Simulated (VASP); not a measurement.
# SrO: relaxation of the cell

SrO, Fm-3m (no. 225), 2 atoms in the cell. PBE; PAW potentials Sr_sv, O (PBE set).

## Input

INCAR.step1:
```
PREC = Accurate
ENCUT = 720
EDIFF = 1E-8
ISMEAR = 0
SIGMA = 0.02
LREAL = F
LASPH = T
ALGO = Normal
NELM = 120
LWAVE = F
LCHARG = F
GGA = PE
IBRION = 2
ISIF = 3
NSW = 60
EDIFFG = -0.005
KPAR = 2
```

INCAR.step2, as INCAR.step1 but for:
```
- IBRION = 2
- EDIFFG = -0.005
+ IBRION = 1
+ EDIFFG = -0.001
```

KPOINTS:
```
k-points
0
Gamma
  10 10 10
```

POSCAR.step1:
```
SrO
1.0
    0.0000000000      2.5663000000      2.5663000000
    2.5663000000      0.0000000000      2.5663000000
    2.5663000000      2.5663000000      0.0000000000
Sr O
1 1
Direct
    0.5000000000      0.5000000000      0.5000000000
    0.0000000000      0.0000000000      0.0000000000
```

Commands (each step's output is kept before the next begins):
```
cat potpaw_PBE.64/Sr_sv/POTCAR potpaw_PBE.64/O/POTCAR > POTCAR
cp INCAR.step1 INCAR
cp POSCAR.step1 POSCAR
mpirun -np 2 vasp_std > vasp.out
cp CONTCAR POSCAR
cp INCAR.step2 INCAR
mpirun -np 2 vasp_std > vasp.out
```

## Result

- Volume (A^3): 35.225
- Pressure left (GPa): -0.01
- Ionic steps: 5
- SCF steps in all: 65

Ionic steps (each pass sets up its plane waves anew for its first cell):

| Pass | Step | Energy (eV) | Volume (A^3/atom) | Pressure (GPa) | SCF steps |
|---|---|---|---|---|---|
| 1 | 1 | -12.04191 | 16.9014 | 3.83 | 17 |
| 1 | 2 | -12.05546 | 17.9090 | -1.40 | 14 |
| 1 | 3 | -12.05814 | 17.6059 | 0.00 | 11 |
| 2 | 4 | -12.05986 | 17.6059 | 0.02 | 15 |
| 2 | 5 | -12.05986 | 17.6126 | -0.01 | 8 |

The volume after each pass is 17.6059, 17.6126 A^3/atom.

VASP 6.6.1 took 32 s on 2 cores (Intel Xeon 6975P-C (Granite Rapids)), a shared host.
